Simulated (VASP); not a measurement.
# Ta2O5 (I-42m) in VASP: notebook

The runs below take Ta2O5 through single point, with PBEsol.

Program: VASP 6.6.1. These are calculated values, not measurements. Logs are shortened: lines on timing, memory, paths and dates and some standing lists are left out, and cuts for length are marked.

## (1) The cell of the first run

It takes space group I-42m (No. 121, tetragonal). The conventional cell has a = 5.311 Å, b = 5.311 Å, c = 9.577 Å, α = 90.00°, β = 90.00°, γ = 90.00°. Ta (site symmetry 2mm) is surrounded by 5 O at 1.88 to 1.97 Å. O (site symmetry -42m) is surrounded by 2 Ta at 1.88 Å. Around O (site symmetry m) lie 2 Ta at 1.93 to 1.97 Å.

The cell comes from a database or a generator and needn't be the stable form of this composition.

## (2) Single point, PBEsol (mode 1 frozen in at -0.170 Å, equal normal strain along x and y +0.0133)

INCAR

```
SYSTEM = Ta2O5
PREC = Accurate
ENCUT = 520
EDIFF = 1E-7
ISMEAR = 0
SIGMA = 0.05
LREAL = .False.
LASPH = .True.
NELM = 100
ALGO = Normal
ISIF = 2
LWAVE = .False.
LCHARG = .False.
GGA = PS
NBANDS = 35
```

KPOINTS

```
Automatic mesh
0
Gamma
  8 8 8
  0 0 0
```

POSCAR

```
Ta2O5
1.0
   -2.6553689057      2.6553689057      4.7884217886
    2.6553689057     -2.6553689057      4.7884217886
    2.6553689057      2.6553689057     -4.7884217886
Ta O
2 5
Direct
    0.1967529825      0.1967529825      0.0000000000
    0.8032470175      0.8032470175      0.0000000000
    0.0000000000      0.0000000000      0.0000000000
    0.4918875552     -0.0249723018      0.0000000000
   -0.0249723018      0.4918875552      0.0000000000
    0.0249723018      0.0249723018      0.5168598571
    0.5081124448      0.5081124448      0.4831401429
```

Potentials or basis: VASP PAW PBE potentials, release 64 (Ta_pv, O).

Started as:

```
> cat potpaw_PBE.64/Ta_pv/POTCAR potpaw_PBE.64/O/POTCAR > POTCAR
> mpirun -np 1 vasp_std > vasp.out
```

OUTCAR:

```text
SYSTEM = Ta2O5
   PREC = Accurate
   ENCUT = 520
   EDIFF = 1E-7
   ISMEAR = 0
   LREAL = .False.
   LASPH = .True.
   NELM = 100
   ISIF = 2
   GGA = PS

 ion  position               nearest neighbor table
   1  0.197  0.197  0.000-   3 1.88   6 1.93   7 1.93   4 1.97   5 1.97
   2  0.803  0.803  0.000-   3 1.88   4 1.93   5 1.93   7 1.97   6 1.97
   3  0.000  0.000  0.000-   1 1.88   2 1.88
   4  0.492  0.975  0.000-   2 1.93   1 1.97
   5  0.975  0.492  0.000-   2 1.93   1 1.97
   6  0.025  0.025  0.517-   1 1.93   2 1.97
   7  0.508  0.508  0.483-   1 1.93   2 1.97

  LATTYP: Found a body centered tetragonal cell.
 ALAT       =     5.3107378114
 C/A-ratio  =     1.8032981324

  Lattice vectors:

 A1 = (  -2.6553689057,   2.6553689057,   4.7884217886)
 A2 = (   2.6553689057,  -2.6553689057,   4.7884217886)
 A3 = (   2.6553689057,   2.6553689057,  -4.7884217886)

Analysis of symmetry for initial positions (statically):
=====================================================================
 Subroutine PRICEL returns:
 Original cell was already a primitive cell.

 Routine SETGRP: Setting up the symmetry group for a
 body centered tetragonal supercell.

 Subroutine GETGRP returns: Found  8 space group operations
 (whereof  8 operations were pure point group operations)
 out of a pool of 16 trial point group operations.

The static configuration has the point symmetry D_2d.

Analysis of symmetry for dynamics (positions and initial velocities):
=====================================================================
 Subroutine PRICEL returns:
 Original cell was already a primitive cell.

 Routine SETGRP: Setting up the symmetry group for a
 body centered tetragonal supercell.

 Subroutine GETGRP returns: Found  8 space group operations
 (whereof  8 operations were pure point group operations)
 out of a pool of 16 trial point group operations.

The dynamic configuration has the point symmetry D_2d.

 Subroutine INISYM returns: Found  8 space group operations
 (whereof  8 operations are pure point group operations),
 and found     1 'primitive' translations

----------------------------------------------------------------------------------------

                                     Primitive cell

  volume of cell :     135.0523

  direct lattice vectors                    reciprocal lattice vectors
    -2.655368906  2.655368906  4.788421789     0.000000000  0.188297754  0.104418537
     2.655368906 -2.655368906  4.788421789     0.188297754  0.000000000  0.104418537
     2.655368906  2.655368906 -4.788421789     0.188297754  0.188297754  0.000000000

  length of vectors
     6.085306178  6.085306178  6.085306178     0.215312041  0.215312041  0.266293237

  position of ions in fractional coordinates (direct lattice)
     0.196752983  0.196752983  0.000000000
     0.803247017  0.803247017  0.000000000
     0.000000000  0.000000000  0.000000000
     0.491887555  0.975027698  0.000000000
     0.975027698  0.491887555  0.000000000
     0.024972302  0.024972302  0.516859857
     0.508112445  0.508112445  0.483140143

  ion indices of the primitive-cell ions
   primitive index   ion index
                 1           1
                 2           2
                 3           3
                 4           4
                 5           5
                 6           6
                 7           7

----------------------------------------------------------------------------------------

 KPOINTS: Automatic mesh

Automatic generation of k-mesh.
 Grid dimensions read from file:
 generate k-points for:    8    8    8

 Generating k-lattice:

  Cartesian coordinates                     Fractional coordinates (reciprocal lattice)
     0.000000000  0.023537219  0.013052317     0.125000000  0.000000000  0.000000000
     0.023537219  0.000000000  0.013052317     0.000000000  0.125000000  0.000000000
     0.023537219  0.023537219  0.000000000     0.000000000  0.000000000  0.125000000

  Length of vectors
     0.026914005  0.026914005  0.033286655

  Shift w.r.t. Gamma in fractional coordinates (k-lattice)
     0.000000000  0.000000000  0.000000000

 Subroutine IBZKPT returns following result:
 ===========================================

 Found     59 irreducible k-points:

 Following reciprocal coordinates:
            Coordinates               Weight
  0.000000  0.000000  0.000000      1.000000
  0.125000  0.000000  0.000000      8.000000
  0.250000  0.000000  0.000000      8.000000
  0.375000 -0.000000  0.000000      8.000000
  0.500000  0.000000  0.000000      4.000000
  0.125000  0.125000  0.000000      8.000000
[... 16 lines left out ...]
  0.250000  0.125000  0.125000     16.000000
  0.375000  0.125000  0.125000      8.000000
 [... further k-points ...]
   k-points           NKPTS =     59   k-points in BZ     NKDIM =     59   number of bands    NBANDS=     35
   number of dos      NEDOS =    301   number of ions     NIONS =      7
   total plane-waves  NPLWV = 110592
   dimension x,y,z NGX =    48 NGY =   48 NGZ =   48
   dimension x,y,z NGXF=    96 NGYF=   96 NGZF=   96
   ions per type =               2   5
   NGX,Y,Z   is equivalent  to a cutoff of  13.11, 13.11, 13.11 a.u.
   NGXF,Y,Z  is equivalent  to a cutoff of  26.23, 26.23, 26.23 a.u.
 SYSTEM =  Ta2O5
   PREC   = accura    normal or accurate (medium, high low for compatibility)
   ISTART =      0    job   : 0-new  1-cont  2-samecut
   ICHARG =      2    charge: 1-file 2-atom 10-const
   ISPIN  =      1    spin polarized calculation?
   LNONCOLLINEAR =      F non collinear calculations
   LSORBIT =      F    spin-orbit coupling
   LASPH  =      T    aspherical Exc in radial PAW
   ENCUT  =  520.0 eV  38.22 Ry    6.18 a.u.  11.31 11.31 11.31*2*pi/ulx,y,z
   NELM   =    100;   NELMIN=  2; NELMDL= -5     # of ELM steps
   EDIFF  = 0.1E-06   stopping-criterion for ELM
   LREAL  =      F    real-space projection
   EDIFFG = 0.1E-05   stopping-criterion for IOM
   NSW    =      0    number of steps for IOM
   IBRION =     -1    ionic relax: 0-MD 1-quasi-New 2-CG
   NFREE  =      0    steps in history (QN), initial steepest desc. (CG)
   ISIF   =      2    stress and relaxation
   ISYM   =      2    0-nonsym 1-usesym 2-fastsym
   POTIM  = 0.5000    time-step for ionic-motion
   TEBEG  =    0.0;   TEEND  =   0.0 temperature during run
   PSTRESS=    0.0 pullay stress
   NELECT =      52.0000    total number of electrons
   NUPDOWN=      -1.0000    fix difference up-down
   EMIN   =  10.00;   EMAX   =-10.00  energy-range for DOS
   EFERMI =   0.00;   METHOD = LEGACY
   ISMEAR =     0;   SIGMA  =   0.05  broadening in eV -4-tet -1-fermi 0-gaus
   EFERMI_NEDOS =   21; number of points for ismear=-14 and -15
   IALGO  =     38    algorithm
   IMIX   =      4    mixing-type and parameters
     AMIX     =   0.40;   BMIX     =  1.00
     AMIX_MAG =   1.60;   BMIX_MAG =  1.00
  volume/ion in A,a.u.               =      19.29       130.20
  Fermi-wavevector in a.u.,A,eV,Ry     =   1.190991  2.250647 19.299322  1.418460
  Thomas-Fermi vector in A             =   2.327063
   LORBIT       =      0    0 simple, 1 ext, 2 COOP (PROOUT), +10 PAW based schemes
   GGA     = PS    functional components
   LHFCALC =     F    Hartree Fock is set to
   AEXX    =    0.0000 exact exchange contribution
   IVDW    =     0    specifies the selected vdW correction
   LEPSILON=     F    determine dielectric tensor
   LRPA    =     F    only Hartree local field effects (RPA)
 non-spin polarized calculation
 Gauss-broadening in eV      SIGMA  =   0.05
  energy-cutoff  :      520.00
  volume of cell :      135.05
 maximum number of plane-waves:      3668
 NGX is ok and might be reduce to    48
   NGX = 23   NGY = 23   NGZ = 23

 number of electron      52.0000004 magnetization

 Free energy of the ion-electron system (eV)
  ---------------------------------------------------
  ext. energy  EPLUGINS =         0.00000000
  ---------------------------------------------------
  free energy    TOTEN  =       -70.08317253 eV

  energy without entropy =      -70.08317253  energy(sigma->0) =      -70.08317253

 E-fermi :  -0.1551     XC(G=0):  -8.1160

 val. band max:       -0.4505143805   @ k =   0.5000   0.5000   0.5000
 cond. band min:       1.2089791605   @ k =   0.0000   0.0000   0.0000
 fundamental gap:      1.6594935411
 Fermi energy:        -0.1551309301

 k-point     1 :       0.0000    0.0000    0.0000
  band No.  band energies     occupation
      1     -35.7281      2.00000
      2     -35.6222      2.00000
      3     -35.4411      2.00000
      4     -35.4411      2.00000
      5     -35.3418      2.00000
      6     -35.3418      2.00000
[... 27 lines left out ...]
     34       5.8051      0.00000
     35       5.8051      0.00000

 k-point     2 :       0.1250    0.0000    0.0000
  band No.  band energies     occupation
      1     -35.7277      2.00000
      2     -35.6230      2.00000
      3     -35.4376      2.00000
      4     -35.4374      2.00000
      5     -35.3453      2.00000
      6     -35.3453      2.00000
[... 27 lines left out ...]
     34       5.6596      0.00000
     35       5.9112      0.00000

 k-point     3 :       0.2500    0.0000    0.0000
  band No.  band energies     occupation
      1     -35.7269      2.00000
      2     -35.6250      2.00000
      3     -35.4279      2.00000
      4     -35.4273      2.00000
      5     -35.3552      2.00000
      6     -35.3550      2.00000
[... 27 lines left out ...]
     34       5.3270      0.00000
     35       6.2028      0.00000
[... 723 lines left out ...]
 k-point    23 :       0.2500    0.1250    0.1250
  band No.  band energies     occupation
      1     -35.7256      2.00000
      2     -35.6263      2.00000
      3     -35.4418      2.00000
      4     -35.4179      2.00000
      5     -35.3649      2.00000
      6     -35.3415      2.00000
[... 27 lines left out ...]
     34       5.3857      0.00000
     35       5.8372      0.00000

 k-point    24 :       0.3750    0.1250    0.1250
  band No.  band energies     occupation
      1     -35.7252      2.00000
      2     -35.6268      2.00000
      3     -35.4324      2.00000
      4     -35.4322      2.00000
      5     -35.3509      2.00000
      6     -35.3507      2.00000
[... 27 lines left out ...]
     34       5.2051      0.00000
     35       6.1154      0.00000

 [... further k-points ...]

------------------------ aborting loop because EDIFF is reached ----------------------------------------

  FORCE on cell =-STRESS in cart. coord.  units (eV):
  Direction    XX          YY          ZZ          XY          YZ          ZX
  --------------------------------------------------------------------------------------
  -------------------------------------------------------------------------------------
  Total       -6.1174671     -6.1174671     -0.7884134      0.0000000     -0.0000000      0.0000000
  in kB      -72.5738399    -72.5738399     -9.3532479      0.0000000     -0.0000000      0.0000000
  external PRESSURE =     -51.5003092 kB  Pullay stress =       0.0000000 kB

 VOLUME and BASIS-vectors are now :
 -----------------------------------------------------------------------------
  energy-cutoff  :      520.00
  volume of cell :      135.05
      direct lattice vectors                 reciprocal lattice vectors
    -2.655368906  2.655368906  4.788421789     0.000000000  0.188297754  0.104418537
     2.655368906 -2.655368906  4.788421789     0.188297754  0.000000000  0.104418537
     2.655368906  2.655368906 -4.788421789     0.188297754  0.188297754  0.000000000

 POSITION                                       TOTAL-FORCE (eV/Angst)
 -----------------------------------------------------------------------------------
      0.00000      0.00000      1.88427        -0.000000     -0.000000      1.013844
      0.00000      0.00000      7.69257        -0.000000     -0.000000     -1.013844
      0.00000      0.00000      0.00000         0.000000      0.000000     -0.000000
      1.28292     -1.28292      7.02421        -0.054833      0.054833     -0.078284
     -1.28292      1.28292      7.02421         0.054833     -0.054833     -0.078284
      1.37245      1.37245     -2.23579         0.054833      0.054833      0.078284
      1.28292      1.28292      2.55263        -0.054833     -0.054833      0.078284
 -----------------------------------------------------------------------------------
    total drift:                                0.000001      0.000001      0.000000

  FREE ENERGIE OF THE ION-ELECTRON SYSTEM (eV)
  ---------------------------------------------------
  free  energy   TOTEN  =       -70.0831725343 eV

  energy  without entropy=      -70.0831725343  energy(sigma->0) =      -70.08317253
```

Wall time 2.7 min (1 thread of Intel Xeon 6975P-C (Granite Rapids), shared host); peak memory 0.45 GiB.

What came out:

| Item | Value |
| --- | --- |
| Free energy | -70.0832 eV |
| Pressure | -5.2 GPa |
| Largest force | 1.014 eV/Å |
| Band gap on the k mesh | 1.66 eV, indirect (least direct gap 1.67 eV) |

Forces on the atoms (eV/Å):
```
Ta   0.000  0.000  1.014
Ta   0.000  0.000 -1.014
O    0.000  0.000  0.000
O   -0.055  0.055 -0.078
O    0.055 -0.055 -0.078
O    0.055  0.055  0.078
O   -0.055 -0.055  0.078
```

Stress tensor (GPa, compression positive):
```
-7.26  0.00  0.00
 0.00 -7.26  0.00
 0.00  0.00 -0.94
```

Caveat: the PAW data sets were made with another functional, which shifts forces and pressure a little; spin-orbit coupling is left out, which moves the levels of the heavy elements. A k mesh can miss the band edges.

(Continued in part 2 of 2.)
